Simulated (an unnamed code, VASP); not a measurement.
# NaH in two plane-wave programs, part 2 of 2

Aim: how closely do two programs agree when they are given the same cell, functional and k mesh? The cell is taken from a series of VASP runs on this material, whose earlier steps may have relaxed, scaled or displaced it; both programs get it as it stands.

VASP 6.6.1 and the unnamed code.

So far: Starting point; VASP: elastic constants, PBEsol.

## (3) the unnamed code: elastic constants, PBEsol

Level of this step: the unnamed code beside VASP: Kohn-Sham DFT, plane waves, PBEsol (unnamed code).

The unnamed code runs on its default PAW (the set named soft_2) files.

The same cell, functional, mesh and smearing now go to the unnamed code, which takes its cutoff from its data sets.

File input.yaml:

```yaml
crystal:
  lattice:
    - [0.0, 2.3951173239, 2.3951173239]
    - [2.3951173239, 0.0, 2.3951173239]
    - [2.3951173239, 2.3951173239, 0.0]
  atoms:
    - { symbol: Na, position: [0.0, 0.0, 0.0] }
    - { symbol: H, position: [0.5, 0.5, 0.5] }
hamiltonian:
  xc: pbesol
  pseudopotentials: { kind: paw }
kpoints:
  mp_grid: { grid: [10, 10, 10] }
scf:
  occupations: { method: gaussian, width: 0.03 }
elastic:
  mode: relaxed_ion
  stencil: two_point
output:
  forces: true
  stress: true
```

The run is started by

```console
dft run input.yaml --threads 4 --pin off --max-ram 9216MiB --backend cpu --events-out ev --progress --plain --runs-dir out
```

Numbers of over 12 decimals in the logs are rounded to 6 here.

Log:

```text
Engine: dft, aarch64-unknown-linux-gnu
Pseudopotentials: kind: paw
Pseudopotential: Na, paw, valence charge 9, recommended cutoff 420 eV (normal), Na.paw
Pseudopotential: H, paw, valence charge 1, recommended cutoff 420 eV (normal), H.paw
Functional definition: PBEsol
  exchange = pbesol_x
  correlation = pbesol_c
Crystal: 2 atoms, lattice volume = 27.480 Å³
Basis set: ecut = 420 eV, 537 PW (Γ), exchange–correlation on 48×48×48 points (8 copies of the dense FFT grid, shifted against one another)
Bands: 9, of which v1, the nominal top of the filled ones, is band 5 counted from 1 (4 counted from 0)
Symmetry: 48 space group operations
Space group: Fm-3m (ITA 225), of the structure as read, at distance tolerance 3.0e-5 Å
k-points: 47 of 1000
Non-local potential: Na, projectors of the file, l = 0: 3, l = 1: 2, l = 2: 1
Non-local potential: H, projectors of the file, l = 0: 2, l = 1: 1
PAW form: soft (Blöchl's): semilocal exchange-correlation on the pseudo side does not see the compensation charge
PAW frozen core: Na, regenerated for the run's functional, and the local potential with it (the file was generated under x = pbe(κ = 0.804, μ = 0.219515), c = pbe(β = 0.066725))
PAW one-centre angular grid: Na, 110 points (default); XC on 64 Gauss nodes
PAW one-centre angular grid: H, 110 points (default); XC on 64 Gauss nodes
Initial density: superposition of atomic densities (neutral atoms: chi_scale 0, normalization atom), corrected by the library's trained network
Initial wavefunctions: pseudopotential atomic-orbital guess
Functional: x = pbesol(κ = 0.804, μ = 0.123457), c = pbesol(β = 0.046)
SCF iter   1: F=—  HF=-1491.914746 eV  |F-HF|=—  |Δ(HF+E_count)|=         —  Δρ=6.63e-3  dr2=1.03e-2  ethr=1.77e-3  ⟨swp⟩=5.9  Hψ=2829  notcnv=0
preconditioner: auto → none  [insulator: Δε(μ)=3.528 eV  Ē_g=11.101 eV  σ=0.030 eV  W_gap=1.00  n_scr=8 (ndim 8)  ℏωp=10.0 eV  f_vac=0.000  D(μ)=0.00/eV (n_scr^D=0)  ε∞_Penn≈1.8]
SCF iter   2: F=—  HF=-1491.910871 eV  |F-HF|=—  |Δ(HF+E_count)|=   3.88e-3  Δρ=1.92e-3  dr2=9.19e-4  ethr=1.03e-4  ⟨swp⟩=2.0  Hψ=942  notcnv=0
SCF iter   3: F=—  HF=-1491.910588 eV  |F-HF|=—  |Δ(HF+E_count)|=   2.83e-4  Δρ=8.78e-5  dr2=1.18e-6  ethr=9.19e-6  ⟨swp⟩=1.9  Hψ=467  notcnv=0
SCF iter   4: F=—  HF=-1491.910581 eV  |F-HF|=—  |Δ(HF+E_count)|=   7.11e-6  Δρ=2.85e-5  dr2=1.19e-7  ethr=1.18e-8  ⟨swp⟩=2.1  Hψ=490  notcnv=0
SCF iter   5: F=—  HF=-1491.910581 eV  |F-HF|=—  |Δ(HF+E_count)|=   3.11e-7  Δρ=4.73e-6  dr2=5.46e-9  ethr=1.19e-9  ⟨swp⟩=3.0  Hψ=658  notcnv=0
SCF iter   6: F=—  HF=-1491.910581 eV  |F-HF|=—  |Δ(HF+E_count)|=  5.83e-10  Δρ=3.38e-7  dr2=9.91e-12  ethr=5.46e-11  ⟨swp⟩=3.0  Hψ=612  notcnv=0
SCF iter   7: F=-1491.910581 eV  HF=-1491.910581 eV  |F-HF|=0.00e0  |Δ(HF+E_count)|=  1.57e-11  Δρ=1.17e-8  dr2=5.05e-14  ethr=1.00e-12  ⟨swp⟩=3.0  Hψ=1681  notcnv=0
SCF 1 converged in 7 iterations: F = -1491.910581 eV  dr2 = 5.05e-14
  greatest PAW one-centre occupation: 0.999 electrons in one spin orbital (limit 2), on the Na atom at site 0 (counted from 0), in its partial waves of l = 0
Crystal: 2 atoms, lattice volume = 27.425 Å³
Basis set: ecut = 420 eV, 535 PW (Γ), exchange–correlation on 48×48×48 points (8 copies of the dense FFT grid, shifted against one another)
Symmetry: 16 space group operations
k-points: 102 of 1000
Initial density: handed on by an earlier stage of this run
Initial wavefunctions: those handed on with the density
iter 1 solved again at ethr=4.61e-8 eV; its pass at ethr=3.10e-3 eV (dr2=4.61e-6 eV) is discarded
SCF iter   1: F=—  HF=-1491.910570 eV  |F-HF|=—  |Δ(HF+E_count)|=         —  Δρ=1.22e-4  dr2=4.64e-6  ethr=4.61e-8  ⟨swp⟩=2.0  Hψ=7795  notcnv=0
preconditioner: auto → none  [insulator: Δε(μ)=3.629 eV  Ē_g=11.177 eV  σ=0.030 eV  W_gap=1.00  n_scr=8 (ndim 8)  ℏωp=10.0 eV  f_vac=0.000  D(μ)=0.00/eV (n_scr^D=0)  ε∞_Penn≈1.8]
SCF iter   2: F=—  HF=-1491.910561 eV  |F-HF|=—  |Δ(HF+E_count)|=   9.23e-6  Δρ=3.34e-5  dr2=3.77e-7  ethr=4.61e-8  ⟨swp⟩=1.8  Hψ=1001  notcnv=0
[...]
SCF 2 converged in 6 iterations: F = -1491.910562 eV  dr2 = 5.01e-14
Crystal: 2 atoms, lattice volume = 27.535 Å³
[...]
preconditioner: auto → none  [insulator: Δε(μ)=3.622 eV  Ē_g=11.150 eV  σ=0.030 eV  W_gap=1.00  n_scr=8 (ndim 8)  ℏωp=10.0 eV  f_vac=0.000  D(μ)=0.00/eV (n_scr^D=0)  ε∞_Penn≈1.8]
[...]
SCF 3 converged in 6 iterations: F = -1491.910577 eV  dr2 = 3.75e-15
Symmetry: 8 space group operations
k-points: 171 of 1000
[...]
preconditioner: auto → none  [insulator: Δε(μ)=3.620 eV  Ē_g=11.163 eV  σ=0.030 eV  W_gap=1.00  n_scr=8 (ndim 8)  ℏωp=10.0 eV  f_vac=0.000  D(μ)=0.00/eV (n_scr^D=0)  ε∞_Penn≈1.8]
SCF iter   2: F=—  HF=-1491.910577 eV  |F-HF|=—  |Δ(HF+E_count)|=   8.27e-6  Δρ=1.69e-5  dr2=9.49e-8  ethr=3.51e-9  ⟨swp⟩=1.0  Hψ=1539  notcnv=0
SCF iter   3: F=—  HF=-1491.910577 eV  |F-HF|=—  |Δ(HF+E_count)|=   4.52e-8  Δρ=9.05e-7  dr2=8.90e-11  ethr=9.49e-10  ⟨swp⟩=1.2  Hψ=1580  notcnv=0
SCF iter   4: F=—  HF=-1491.910577 eV  |F-HF|=—  |Δ(HF+E_count)|=  2.39e-10  Δρ=2.06e-7  dr2=2.99e-12  ethr=8.90e-13 (applied; sched 1.00e-12)  ⟨swp⟩=2.0  Hψ=2367  notcnv=0
SCF iter   5: F=—  HF=-1491.910577 eV  |F-HF|=—  |Δ(HF+E_count)|=  6.14e-12  Δρ=6.50e-8  dr2=2.62e-13  ethr=2.99e-14 (applied; sched 1.00e-12)  ⟨swp⟩=2.2  Hψ=2226  notcnv=0
SCF iter   6: F=-1491.910577 eV  HF=-1491.910577 eV  |F-HF|=2.27e-13  |Δ(HF+E_count)|=  1.59e-12  Δρ=1.15e-8  dr2=1.48e-14  ethr=1.00e-12  ⟨swp⟩=4.0  Hψ=4099  notcnv=0
SCF 4 converged in 6 iterations: F = -1491.910577 eV  dr2 = 1.48e-14
iter 1 solved again at ethr=1.00e-12 eV; its pass at ethr=3.10e-3 eV (dr2=7.68e-11 eV) is discarded
SCF iter   1: F=—  HF=-1491.910586 eV  |F-HF|=—  |Δ(HF+E_count)|=         —  Δρ=1.57e-6  dr2=8.14e-11  ethr=1.00e-12  ⟨swp⟩=2.7  Hψ=13320  notcnv=0
preconditioner: auto → none  [insulator: Δε(μ)=3.621 eV  Ē_g=11.163 eV  σ=0.030 eV  W_gap=1.00  n_scr=8 (ndim 8)  ℏωp=10.0 eV  f_vac=0.000  D(μ)=0.00/eV (n_scr^D=0)  ε∞_Penn≈1.8]
SCF iter   2: F=—  HF=-1491.910577 eV  |F-HF|=—  |Δ(HF+E_count)|=   8.38e-6  Δρ=9.12e-7  dr2=3.11e-11  ethr=8.14e-13 (applied; sched 1.00e-12)  ⟨swp⟩=2.6  Hψ=2504  notcnv=0
SCF iter   3: F=—  HF=-1491.910577 eV  |F-HF|=—  |Δ(HF+E_count)|=  2.21e-10  Δρ=4.20e-7  dr2=4.97e-12  ethr=3.11e-13 (applied; sched 1.00e-12)  ⟨swp⟩=2.6  Hψ=2282  notcnv=0
SCF iter   4: F=-1491.910577 eV  HF=-1491.910577 eV  |F-HF|=6.82e-13  |Δ(HF+E_count)|=  7.00e-11  Δρ=4.24e-8  dr2=9.81e-14  ethr=1.00e-12  ⟨swp⟩=3.0  Hψ=5604  notcnv=0
SCF 5 converged in 4 iterations: F = -1491.910577 eV  dr2 = 9.81e-14
SCF converged after 7 iterations
Free energy (F): -1491.910581 eV
Harris-Foulkes:  -1491.910581 eV  (|F-HF|=0.00e0)
Internal energy: -1491.910581 eV  (E = F + TS)
E sigma→0 (E₀):  -1491.910581 eV
Fermi energy:    2.776223 eV
--- Per-component energies (eV) ---
  E_band       = -224.408919
  E_kinetic    = 133.891615
  E_local      = -1320.078696  (includes V_loc(G=0)·N_el)
  E_nonlocal   = 117.282256
  E_hartree    = 472.503325
  E_xc         = -47.216499
  E_vxc        = -61.149818  (∫ρ·V_xc dr)
  E_paw        = -253.790560  (= ΣΔE_a)
  E_vpaw       = -39.360017  (= ΣTr[D̂ρ^β])
  E_aug_tail   = -0.000909  (compensation charges beyond the density's cutoff)
  E_ewald      = -594.555808
  E_core_change = 0.054694  (= ΣΔE_core)
  E_smearing   = -0.000000  (= −TS)
  E_closure    = -0.000000  (closes the sum)
  Σ components = -1491.910581   (vs F -1491.910581, Δ=0.00e0)
--- Forces (eV/Å), atoms counted from 1 ---
  atom   1  Na    -0.00000000     0.00000000    -0.00000000
  atom   2  H      0.00000000    -0.00000000    -0.00000000
  max |Σ_I F_I| component: 8.71e-31 eV/Å
--- Stress (GPa, compression-positive) ---
        0.022603      -0.000000       0.000000
       -0.000000       0.022603      -0.000000
        0.000000      -0.000000       0.022603
  P = ⅓ Tr σ = 0.0226 GPa (0.226 kbar)
--- Band table (eV; the first three rows and the last of 47) ---
  k-point 0: bands = ["-48.9400", "-20.9818", "-20.9818", "-20.9818", "-2.8066", "11.6347", "16.5500", "16.5500", "16.5500"]
  k-point 1: bands = ["-48.9392", "-20.9921", "-20.9830", "-20.9830", "-2.6291", "11.0282", "14.4227", "15.9741", "15.9741"]
  k-point 2: bands = ["-48.9373", "-21.0187", "-20.9862", "-20.9862", "-2.1128", "9.2841", "12.9332", "15.2756", "15.2756"]
  k-point 46: bands = ["-48.9296", "-21.0555", "-21.0375", "-21.0195", "0.9628", "6.3409", "7.4785", "9.4963", "16.9712"]
--- Elastic constants: 2 strain directions × 2 members + reference (group order 48) ---
  dense FFT box of the reference and of every strained cell: 24×24×24
  strains applied: 11, 23; error gains: componentwise 1.00 (the most a stress slope's error grows in a printed constant), spectral 1.73 (1 for all six strains in a standard setting)
  C = ∂σ_k/∂η_j (tension-positive GPa; Voigt order 11 22 33 23 13 12):
        47.563     12.358     12.358     -0.000     -0.000      0.000
        12.358     47.563     12.358      0.000     -0.000     -0.000
        12.358     12.358     47.563     -0.000      0.000      0.000
        -0.000      0.000      0.000     22.462      0.000     -0.000
        -0.000      0.000     -0.000     -0.000     22.462      0.000
         0.000     -0.000      0.000     -0.000      0.000     22.462
  reference stress σ⁰ (GPa):     -0.023     -0.023     -0.023      0.000     -0.000      0.000
  C* (energy form; C + prestress term) asymmetry max|C*_kj − C*_jk| = 1.066e-14 GPa — a small one proves nothing (zero by symmetry where the batch's group is 432, −43m or m−3m); a large one is finite-difference/SCF noise where every solve meets its electron count
  moduli (Voigt/Reuss/Hill, GPa): K = 24.09/24.09/24.09   G = 20.52/20.23/20.37   E = 47.68   ν = 0.170
  mechanically stable: yes (min eigenvalue of sym C = 22.46 GPa)
  strain η (Voigt 11):  stress-route row diagonal C_11 = 47.56 GPa, energy-path curvature d²(F+E_count+ΔE)/dδ²/Ω₀ = 47.55 GPa
         δ    σ_11 (GPa)             F (eV)   n_scf  n_hpsi   n_pw
    -2.000e-3      -0.1186       -1491.9105617       6   17158    548   relax 0 steps, max|allowed force component| 2.80e-31 eV/Å
     2.000e-3       0.0717       -1491.9105769       6   17779    548   relax 0 steps, max|allowed force component| 2.39e-30 eV/Å
  strain η (Voigt 23):  stress-route row diagonal C_44 = 22.46 GPa, energy-path curvature d²(F+E_count+ΔE)/dδ²/Ω₀ = 22.45 GPa
         δ    σ_23 (GPa)             F (eV)   n_scf  n_hpsi   n_pw
    -2.000e-3      -0.0449       -1491.9105771       6   26969    548   relax 0 steps, max|allowed force component| 3.29e-30 eV/Å
     2.000e-3       0.0449       -1491.9105771       4   25762    548   relax 0 steps, max|allowed force component| 2.22e-30 eV/Å
```

Elapsed: 2.7 s, on 4 threads of Arm Neoverse V1, shared host; peak memory 0.32 GiB; 8.9 s of CPU time.

Reading the cycles: dr2 is the Hartree energy of the density residual (eV), the measure of convergence; HF is the Harris–Foulkes estimate of the energy, which meets the free energy F at convergence.

The run ends at a pressure of 0.02 GPa.

## (4) Comparison

Known differences besides the potentials themselves: the data sets hold 10 valence electrons in the unnamed code (default PAW (the set named soft_2) files) and 8 in VASP; the cutoff is 420 eV in the unnamed code and 700 eV in VASP; the unnamed code makes its cores anew for this functional, VASP keeps those of its PBE data sets; VASP leaves aspherical gradient terms in its spheres out (LASPH is not set), the unnamed code keeps them. Total energies have different zeros and are not compared.

The two programs side by side:

| quantity | unnamed code | VASP | difference |
| --- | --- | --- | --- |
| C11 (GPa) | 47.6 | 48.3 | -1.49 % |
| C22 (GPa) | 47.6 | 48.3 | -1.49 % |
| C33 (GPa) | 47.6 | 48.3 | -1.49 % |
| C12 (GPa) | 12.4 | 12.4 | -0.08 % |
| C13 (GPa) | 12.4 | 12.4 | -0.08 % |
| C23 (GPa) | 12.4 | 12.4 | -0.08 % |
| C44 (GPa) | 22.5 | 22.6 | -0.49 % |
| C55 (GPa) | 22.5 | 22.6 | -0.49 % |
| C66 (GPa) | 22.5 | 22.6 | -0.49 % |

## (5) Outcome

```json
{
  "difference in C11 (elastic constants, PBEsol)": "-1.5 %"
}
```

What this shows: The difference in C11 is -1.5 % (elastic constants, PBEsol), within the 5 % picked in this series as the mark of a large difference. Such differences can come from data sets, numerical settings and the points named under the comparisons, not from the functional's error against experiment.

[Lines on the potential files, build, host, timing and source positions are cut from VASP's logs without a mark.]

[Logs are printed without paths, hosts, clocks, repeated set-up lines and the standing remarks that a program may print on its own settings, such as how far it seeks lower states.]

[Hosts, paths, dates, database ids (printed as entryN), source tags and the programs' standing remarks are cut or masked in the printed files.]
